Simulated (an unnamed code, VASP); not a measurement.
**YN in two plane-wave programs**

Aim: how closely do two programs agree when they are given the same cell, functional and k mesh? The structure shown is frame 250 of VASP's trajectory.

Calculated with the unnamed code; plane waves, with VASP 6.6.1 beside it; single point at PBE.

## Step 1: Starting point

The cell holds 24 atoms: 12 Y and 12 N. Its edges and angles: a = 6.937 Å, b = 6.937 Å, c = 10.405 Å, α = 60.0°, β = 60.0°, γ = 60.0°. It derives from YN.

Structure file:

```xyz
24
Lattice="0.0000 4.9050 4.9050 4.9050 0.0000 4.9050 7.3574 7.3574 0.0000" Properties=species:S:1:pos:R:3 pbc="T T T"
Y     4.9311    4.8156    9.6907
Y     7.4518    2.5888    4.9406
Y     5.0362    5.1446    0.1986
Y     9.8054    7.3704    2.5589
Y     5.1051    7.3972    7.0558
Y     7.3087    9.6406    7.4308
Y     7.3661    9.7353    2.3923
Y     7.3469    4.9757    7.3197
Y     9.7691    7.5063    7.4810
Y     2.4208    2.3985    4.7632
Y     4.7304    4.8416    4.9120
Y     7.6045    7.4169    4.7584
N     2.2174    2.2790    2.4538
N     4.5266    4.7444    2.5716
N     7.1906    7.2508    2.6898
N     4.7105    2.4867    5.0114
N     7.0704    4.9181    4.9553
N     9.5472    7.2435    5.0386
N     2.1863    4.6384    5.0888
N     4.8958    7.1674    5.0175
N     7.1391    9.8252    5.0703
N     4.7376    4.6309    7.4622
N     7.3805    7.1371    7.5010
N     9.4539    9.6222    7.6658
```

## Step 2: VASP: dynamics, PBE

This run makes the geometry at which the two programs are then compared.

Lines of VASP's logs that name or quote its potential files are left out.

Contents of INCAR:

```
SYSTEM = YN
PREC = Normal
ENCUT = 340
EDIFF = 1E-04
NELM = 120
ISMEAR = -1
SIGMA = 0.1551
LREAL = Auto
ALGO = VeryFast
GGA = PE
NBANDS = 120
LWAVE = .FALSE.
LCHARG = .FALSE.
NCORE = 4
IBRION = 0
NSW = 250
POTIM = 1
TEBEG = 1800
TEEND = 1800
ISYM = 0
ISIF = 2
NELMIN = 4
MAXMIX = 40
NBLOCK = 1
RANDOM_SEED = 532401 0 0
NWRITE = 1
MDALGO = 1
ANDERSEN_PROB = 0
```

Contents of POSCAR:

```
YN
1.0
    0.0000000000      4.9049660814      4.9049660814
    4.9049660814      0.0000000000      4.9049660814
    7.3574491221      7.3574491221      0.0000000000
Y N
12 12
Direct
    0.0000000000      0.0000000000      0.0000000000
    0.0000000000      0.0000000000      0.3333333333
    0.0000000000      0.0000000000      0.6666666667
    0.0000000000      0.5000000000      0.0000000000
    0.0000000000      0.5000000000      0.3333333333
    0.0000000000      0.5000000000      0.6666666667
    0.5000000000      0.0000000000      0.0000000000
    0.5000000000      0.0000000000      0.3333333333
    0.5000000000      0.0000000000      0.6666666667
    0.5000000000      0.5000000000      0.0000000000
    0.5000000000      0.5000000000      0.3333333333
    0.5000000000      0.5000000000      0.6666666667
    0.2500000000      0.2500000000      0.1666666667
    0.2500000000      0.2500000000      0.5000000000
    0.2500000000      0.2500000000      0.8333333333
    0.2500000000      0.7500000000      0.1666666667
    0.2500000000      0.7500000000      0.5000000000
    0.2500000000      0.7500000000      0.8333333333
    0.7500000000      0.2500000000      0.1666666667
    0.7500000000      0.2500000000      0.5000000000
    0.7500000000      0.2500000000      0.8333333333
    0.7500000000      0.7500000000      0.1666666667
    0.7500000000      0.7500000000      0.5000000000
    0.7500000000      0.7500000000      0.8333333333
```

Contents of KPOINTS:

```
Automatic mesh
0
Gamma
1 1 1
0 0 0
```

The projector-augmented-wave data sets are Y_sv and N (PBE family, release 64).

The run is started by

```console
$ mpirun -np 4 vasp_gam
```

Numbers of over 12 decimals in the logs are rounded to 6 here.

Log:

```text
[banner, memory and clock lines left out]
running    4 mpi-ranks, on    1 nodes
 distrk:  each k-point on    4 cores,    1 groups
 distr:  one band on    4 cores,    1 groups

 POSCAR found type information on POSCAR Y N
 POSCAR found :  2 types and      24 ions
 LDA part: xc-table for (Slater+PW92), standard interpolation
 POSCAR, INCAR and KPOINTS ok, starting setup
 FFT: planning ... GRIDC
 FFT: planning ... GRID_SOFT
 FFT: planning ... GRID
 WAVECAR not read
 prediction of wavefunctions initialized - no I/O
 entering main loop
       N       E                     dE             d eps       ncg     rms          rms(c)
RMM:   1     0.222407760495E+04    0.22241E+04   -0.74650E+04   120   0.103E+03
RMM:   2     0.507879226334E+03   -0.17162E+04   -0.23625E+04   120   0.299E+02
RMM:   3     0.334743908740E+02   -0.47440E+03   -0.88393E+03   120   0.178E+02
RMM:   4    -0.270112532341E+02   -0.60486E+02   -0.23311E+03   120   0.113E+02
RMM:   5    -0.133739967883E+03   -0.10673E+03   -0.97344E+02   120   0.540E+01
RMM:   6    -0.199460322502E+03   -0.65720E+02   -0.51338E+02   120   0.448E+01
RMM:   7    -0.227984973630E+03   -0.28525E+02   -0.26438E+02   120   0.262E+01
RMM:   8    -0.247624873159E+03   -0.19640E+02   -0.14007E+02   120   0.219E+01
RMM:   9    -0.258725202433E+03   -0.11100E+02   -0.10907E+02   417   0.130E+01
RMM:  10    -0.260208710397E+03   -0.14835E+01   -0.13133E+01   421   0.455E+00
RMM:  11    -0.260477088146E+03   -0.26838E+00   -0.22874E+00   418   0.214E+00
RMM:  12    -0.260542103288E+03   -0.65015E-01   -0.58171E-01   414   0.104E+00    0.104E+02
RMM:  13    -0.217402779202E+03    0.43139E+02   -0.28225E+02   413   0.256E+01    0.122E+02
RMM:  14    -0.216271313102E+03    0.11315E+01   -0.11110E+01   383   0.613E+00    0.104E+02
RMM:  15    -0.215151452991E+03    0.11199E+01   -0.11704E+01   360   0.627E+00    0.717E+00
RMM:  16    -0.214838561007E+03    0.31289E+00   -0.20467E+00   351   0.238E+00    0.412E+00
RMM:  17    -0.214870182559E+03   -0.31622E-01   -0.49527E-01   345   0.107E+00    0.250E+00
RMM:  18    -0.214881988356E+03   -0.11806E-01   -0.19785E-01   377   0.614E-01    0.139E+00
RMM:  19    -0.214889553029E+03   -0.75647E-02   -0.68113E-02   369   0.408E-01    0.799E-01
RMM:  20    -0.214890484276E+03   -0.93125E-03   -0.30143E-02   351   0.321E-01    0.323E-01
RMM:  21    -0.214891367776E+03   -0.88350E-03   -0.13211E-02   366   0.172E-01    0.181E-01
RMM:  22    -0.214891704587E+03   -0.33681E-03   -0.41079E-03   296   0.868E-02    0.134E-01
RMM:  23    -0.214891804365E+03   -0.99778E-04   -0.15315E-03   257   0.523E-02    0.115E-01
RMM:  24    -0.214891789066E+03    0.15298E-04   -0.47573E-04   219   0.475E-02
      1 T=  1800. E= -.20954038E+03 F= -.21489179E+03 E0= -.21452686E+03  EK= 0.53514E+01 SP= 0.00E+00 SK= 0.00E+00
[... from here on, the cycles between the ionic steps are left out ...]
      2 T=  1795. E= -.20954113E+03 F= -.21487798E+03 E0= -.21451327E+03  EK= 0.53368E+01 SP= 0.00E+00 SK= 0.00E+00
      3 T=  1781. E= -.20954271E+03 F= -.21483806E+03 E0= -.21447395E+03  EK= 0.52953E+01 SP= 0.00E+00 SK= 0.00E+00
    239 T=  1168. E= -.20955312E+03 F= -.21302436E+03 E0= -.21301500E+03  EK= 0.34712E+01 SP= 0.00E+00 SK= 0.00E+00
    240 T=  1182. E= -.20955359E+03 F= -.21306712E+03 E0= -.21305823E+03  EK= 0.35135E+01 SP= 0.00E+00 SK= 0.00E+00
    241 T=  1191. E= -.20955375E+03 F= -.21309497E+03 E0= -.21308643E+03  EK= 0.35412E+01 SP= 0.00E+00 SK= 0.00E+00
    242 T=  1195. E= -.20955414E+03 F= -.21310558E+03 E0= -.21309716E+03  EK= 0.35514E+01 SP= 0.00E+00 SK= 0.00E+00
    243 T=  1192. E= -.20955436E+03 F= -.21309727E+03 E0= -.21308912E+03  EK= 0.35429E+01 SP= 0.00E+00 SK= 0.00E+00
    244 T=  1182. E= -.20955413E+03 F= -.21306963E+03 E0= -.21306234E+03  EK= 0.35155E+01 SP= 0.00E+00 SK= 0.00E+00
    245 T=  1167. E= -.20955421E+03 F= -.21302430E+03 E0= -.21301758E+03  EK= 0.34701E+01 SP= 0.00E+00 SK= 0.00E+00
    246 T=  1147. E= -.20955415E+03 F= -.21296406E+03 E0= -.21295764E+03  EK= 0.34099E+01 SP= 0.00E+00 SK= 0.00E+00
    247 T=  1123. E= -.20955378E+03 F= -.21289312E+03 E0= -.21288664E+03  EK= 0.33393E+01 SP= 0.00E+00 SK= 0.00E+00
    248 T=  1098. E= -.20955331E+03 F= -.21281652E+03 E0= -.21281039E+03  EK= 0.32632E+01 SP= 0.00E+00 SK= 0.00E+00
    249 T=  1072. E= -.20955298E+03 F= -.21274007E+03 E0= -.21273417E+03  EK= 0.31871E+01 SP= 0.00E+00 SK= 0.00E+00
Information: wavefunction orthogonal band  102  0.8836
Information: wavefunction orthogonal band  110  0.8677
Information: wavefunction orthogonal band  117  0.8596
Information: wavefunction orthogonal band  118  0.8828
 bond charge predicted
 prediction of wavefunctions
       N       E                     dE             d eps       ncg     rms          rms(c)
RMM:   1    -0.212666787123E+03    0.73242E-01   -0.18271E-01   308   0.755E-01    0.122E-01
RMM:   2    -0.212668910152E+03   -0.21230E-02   -0.20239E-02   317   0.320E-01    0.108E-01
RMM:   3    -0.212669299340E+03   -0.38919E-03   -0.41284E-03   372   0.132E-01    0.585E-02
RMM:   4    -0.212669431258E+03   -0.13192E-03   -0.12854E-03   326   0.602E-02    0.533E-02
RMM:   5    -0.212669460732E+03   -0.29474E-04   -0.35443E-04   214   0.349E-02
    250 T=  1048. E= -.20955270E+03 F= -.21266946E+03 E0= -.21266364E+03  EK= 0.31168E+01 SP= 0.00E+00 SK= 0.00E+00
Information: wavefunction orthogonal band  105  0.8442
Information: wavefunction orthogonal band  110  0.8915
Information: wavefunction orthogonal band  120  0.8895
 bond charge predicted
 prediction of wavefunctions
 wavefunctions rotated
```

Parts of OUTCAR (step 2):

```text
ion  position               nearest neighbor table
   1  0.000  0.000  0.000-  15 2.45  22 2.45  18 2.45  19 2.45  21 2.45  16 2.45   2 3.47   3 3.47
                             6 3.47   9 3.47   5 3.47   8 3.47   4 3.47   7 3.47  10 3.47   7 3.47
   2  0.000  0.000  0.333-  16 2.45  19 2.45  13 2.45  23 2.45  20 2.45  17 2.45   1 3.47   4 3.47
                             7 3.47   5 3.47   8 3.47   5 3.47  11 3.47   8 3.47  11 3.47   9 3.47
   3  0.000  0.000  0.667-  18 2.45  21 2.45  14 2.45  24 2.45  17 2.45  20 2.45   1 3.47   4 3.47
                             7 3.47   6 3.47   6 3.47  12 3.47   9 3.47   9 3.47  12 3.47   8 3.47
   4  0.000  0.500  0.000-  18 2.45  19 2.45  13 2.45  15 2.45  22 2.45  24 2.45   5 3.47   6 3.47
                             3 3.47  12 3.47   2 3.47  11 3.47   1 3.47  10 3.47   7 3.47   7 3.47
   5  0.000  0.500  0.333-  13 2.45  22 2.45  20 2.45  16 2.45  14 2.45  23 2.45   4 3.47   1 3.47
                            10 3.47   2 3.47  11 3.47   2 3.47   8 3.47   8 3.47  11 3.47   3 3.47
   6  0.000  0.500  0.667-  15 2.45  24 2.45  21 2.45  17 2.45  23 2.45  14 2.45   4 3.47   1 3.47
                            10 3.47   3 3.47   3 3.47   9 3.47   9 3.47  12 3.47  12 3.47  11 3.47
   7  0.500  0.000  0.000-  16 2.45  21 2.45  13 2.45  15 2.45  22 2.45  24 2.45   8 3.47   9 3.47
                             3 3.47  12 3.47  11 3.47   2 3.47   4 3.47  10 3.47  10 3.47   1 3.47
   8  0.500  0.000  0.333-  13 2.45  22 2.45  19 2.45  17 2.45  14 2.45  23 2.45   7 3.47   1 3.47
                            10 3.47   2 3.47  11 3.47   5 3.47  11 3.47   2 3.47   5 3.47   3 3.47
   9  0.500  0.000  0.667-  15 2.45  24 2.45  20 2.45  18 2.45  23 2.45  14 2.45   7 3.47  10 3.47
                             1 3.47   6 3.47   3 3.47  12 3.47  12 3.47   3 3.47   6 3.47  11 3.47
  10  0.500  0.500  0.000-  13 2.45  24 2.45  18 2.45  19 2.45  21 2.45  16 2.45  11 3.47  12 3.47
                             6 3.47   9 3.47   8 3.47   5 3.47   1 3.47   7 3.47   7 3.47   1 3.47
  11  0.500  0.500  0.333-  16 2.45  19 2.45  14 2.45  22 2.45  20 2.45  17 2.45  10 3.47   7 3.47
                             4 3.47   8 3.47   5 3.47   2 3.47   8 3.47   2 3.47   5 3.47   9 3.47
  12  0.500  0.500  0.667-  18 2.45  21 2.45  15 2.45  23 2.45  17 2.45  20 2.45  10 3.47   7 3.47
                             4 3.47   3 3.47   9 3.47   9 3.47   3 3.47   6 3.47   6 3.47   5 3.47
  13  0.250  0.250  0.167-   5 2.45   8 2.45   2 2.45  10 2.45   4 2.45   7 2.45
  14  0.250  0.250  0.500-   3 2.45  11 2.45   6 2.45   8 2.45   9 2.45   5 2.45
  15  0.250  0.250  0.833-   6 2.45   9 2.45   1 2.45  12 2.45   4 2.45   7 2.45
  16  0.250  0.750  0.167-   2 2.45  11 2.45   7 2.45   5 2.45  10 2.45   1 2.45
  17  0.250  0.750  0.500-   6 2.45   8 2.45   2 2.45   3 2.45  11 2.45  12 2.45
  18  0.250  0.750  0.833-   3 2.45  12 2.45   9 2.45   4 2.45  10 2.45   1 2.45
  19  0.750  0.250  0.167-   2 2.45  11 2.45   8 2.45   4 2.45  10 2.45   1 2.45
  20  0.750  0.250  0.500-   5 2.45   9 2.45   2 2.45   3 2.45  11 2.45  12 2.45
  21  0.750  0.250  0.833-   3 2.45  12 2.45   7 2.45   6 2.45  10 2.45   1 2.45
  22  0.750  0.750  0.167-   5 2.45   8 2.45   1 2.45  11 2.45   4 2.45   7 2.45
  23  0.750  0.750  0.500-   2 2.45  12 2.45   6 2.45   8 2.45   9 2.45   5 2.45
  24  0.750  0.750  0.833-   6 2.45   9 2.45   3 2.45  10 2.45   4 2.45   7 2.45

 Found      1 irreducible k-points:

   k-points           NKPTS =      1   k-points in BZ     NKDIM =      1   number of bands    NBANDS=    120

   dimension x,y,z NGX =    32 NGY =   32 NGZ =   48
   dimension x,y,z NGXF=    64 NGYF=   64 NGZF=   96

   ENCUT  =  340.0 eV  24.99 Ry    5.00 a.u.  10.43 10.43 15.64*2*pi/ulx,y,z

   NELECT =     192.0000    total number of electrons

 k-points in reciprocal lattice and weights: Automatic mesh
   0.00000000  0.00000000  0.00000000       1.000

 average (electrostatic) potential at core
       1 -34.5559       2 -35.0489       3 -34.4279       4 -34.8243       5 -34.7312
       6 -34.7023       7 -34.4440       8 -34.3123       9 -34.4587      10 -34.7693
      11 -34.5249      12 -33.9539      13 -62.9166      14 -62.9137      15 -62.5766
      16 -62.5923      17 -62.6519      18 -63.0900      19 -62.8512      20 -62.7196
      21 -62.8281      22 -62.7809      23 -62.9611      24 -62.9121

 E-fermi :   4.8006

 k-point     1 :       0.0000    0.0000    0.0000
  band No.  band energies     occupation
    ...
     92       3.2499      1.99991
     93       3.5320      1.99944
     94       3.6049      1.99910
     95       3.6679      1.99865
     96       3.7101      1.99823
     97       5.7355      0.00481
     98       6.7845      0.00001
     99       6.9586      0.00000
    100       7.4125      0.00000
    101       7.6233      0.00000
    ...

  Total        6.4343546     -5.7460288     -8.2725363      0.5070287     -0.5465348     -0.5797762
  in kB       29.1196598    -26.0045353    -37.4386331      2.2946364     -2.4734272     -2.6238662
  external PRESSURE =     -11.4411695 kB  Pullay stress =       0.0000000 kB

  energy-cutoff  :      340.00
  volume of cell :      354.02
      direct lattice vectors                 reciprocal lattice vectors
     0.000000000  4.904966081  4.904966081    -0.101937504  0.101937504  0.101937504
     4.904966081  0.000000000  4.904966081     0.101937504 -0.101937504  0.101937504
     7.357449122  7.357449122  0.000000000     0.067958336  0.067958336 -0.067958336

 POSITION                                       TOTAL-FORCE (eV/Angst)
 -----------------------------------------------------------------------------------
      4.93108      4.81558      9.69070         0.679935      1.469281      0.838536
      7.45182      2.58878      4.94061        -0.804635     -0.002052      0.157251
      5.03618      5.14457      0.19864        -2.269555     -2.614309     -1.239719
      9.80537      7.37035      2.55888         0.135890     -0.590469     -2.670179
      5.10508      7.39717      7.05582        -1.222456     -0.448877      3.293547
      7.30870      9.64063      7.43081         0.710706      3.029294     -0.006276
      7.36607      9.73528      2.39231        -0.430785      0.457518     -0.858566
      7.34688      4.97575      7.31970        -1.260664     -0.994940     -0.789018
      9.76912      7.50627      7.48104         1.204718     -1.210828     -0.007904
      2.42083      2.39849      4.76324         1.178943      1.422141      0.418593
      4.73043      4.84157      4.91201         1.568905      0.018547     -0.625729
      7.60451      7.41687      4.75836        -6.626856     -0.764705      1.298120
      2.21741      2.27900      2.45378         0.648631     -0.344372      0.535810
      4.52657      4.74439      2.57163         2.226675     -0.593002     -0.405661
      7.19059      7.25076      2.68985        -0.075855     -0.262371     -1.346486
      4.71054      2.48672      5.01137        -0.331179     -1.631345      0.294089
      7.07039      4.91812      4.95526         0.270826     -1.268688      0.608816
      9.54724      7.24346      5.03859         4.484564      1.272277      0.352837
      2.18630      4.63842      5.08878         0.506493      0.210652      0.142701
      4.89577      7.16742      5.01746        -1.688066      0.465913     -1.095934
      7.13909      9.82515      5.07027         1.517730     -0.787201      0.155959
      4.73762      4.63091      7.46222        -0.423747      0.908595      0.252237
      7.38053      7.13713      7.50104        -0.965901      1.661444      0.608788
      9.45392      9.62215      7.66583         0.976800      0.587657      0.093332
 -----------------------------------------------------------------------------------
    total drift:                                0.011119     -0.009841      0.005143

  FREE ENERGIE OF THE ION-ELECTRON SYSTEM (eV)
  ---------------------------------------------------
  free  energy   TOTEN  =      -212.6694607317 eV

  energy  without entropy=     -212.6578139770  energy(sigma->0) =     -212.66363735
```

CONTCAR:

```
YN
   1.00000000000000
     0.0000000000000000    4.9049660813999996    4.9049660813999996
     4.9049660813999996    0.0000000000000000    4.9049660813999996
     7.3574491221000002    7.3574491221000002    0.0000000000000000
  Y               N
    12    12
Direct
    -0.0239274034856927   -0.0003804634740312    0.0038026550955010
     0.0079077102208888   -0.0006400144181677    0.3465866202791648
     0.0312976621605093    0.0091994199052229    0.6783676103021399
     0.0126260555437766    0.5090656309324509   -0.0066635043138232
    -0.0470972498702504    0.4856019891156975    0.3701303962926110
    -0.0048112926890864    0.5197679778833327    0.6468628570505827
     0.4853769935341920    0.0023554835755403   -0.0003981024341375
     0.5044446390569067   -0.0121401202825961    0.3399908340425072
     0.5319292401697658   -0.0067330616664939    0.6656081771955160
     0.4832748153209803    0.4878300093222999    0.0038116968491741
     0.5120481776367335    0.4893883723529423    0.3166851397040069
     0.4659283993793161    0.5041822770080056    0.6974575319489167
     0.2564105120086828    0.2438542560071230    0.1388133981206799
     0.2843500628338594    0.2399413868839471    0.4552753095197645
     0.2803299188016811    0.2680626601184833    0.7986129869134014
     0.2841561820813776    0.7375363243959212    0.1485496253489730
     0.2857293384563347    0.7245235611505595    0.4779676493415669
     0.2787799536776371    0.7484636169442108    0.7986536656816765
     0.7687004887932721    0.2687743598566801    0.1179721573084877
     0.7430344054236544    0.2799004550011464    0.4788159813192336
     0.7906602676250791    0.2430401275876215    0.8082951866798400
     0.7498017468980552    0.7715575290215044    0.1295504657562681
     0.7398258745650712    0.7894492909399964    0.4768380012998618
     0.7985845305416287    0.7642869929384596    0.7754209873697084
```

(Continued in part 2 of 2.)

[Lines on the potential files, build, host, timing and source positions are cut from VASP's logs without a mark.]

[Logs are printed without paths, hosts, clocks, repeated set-up lines and the standing remarks that a program may print on its own settings, such as how far it seeks lower states.]

[Hosts, paths, dates, database ids (printed as entryN), source tags and the programs' standing remarks are cut or masked in the printed files.]
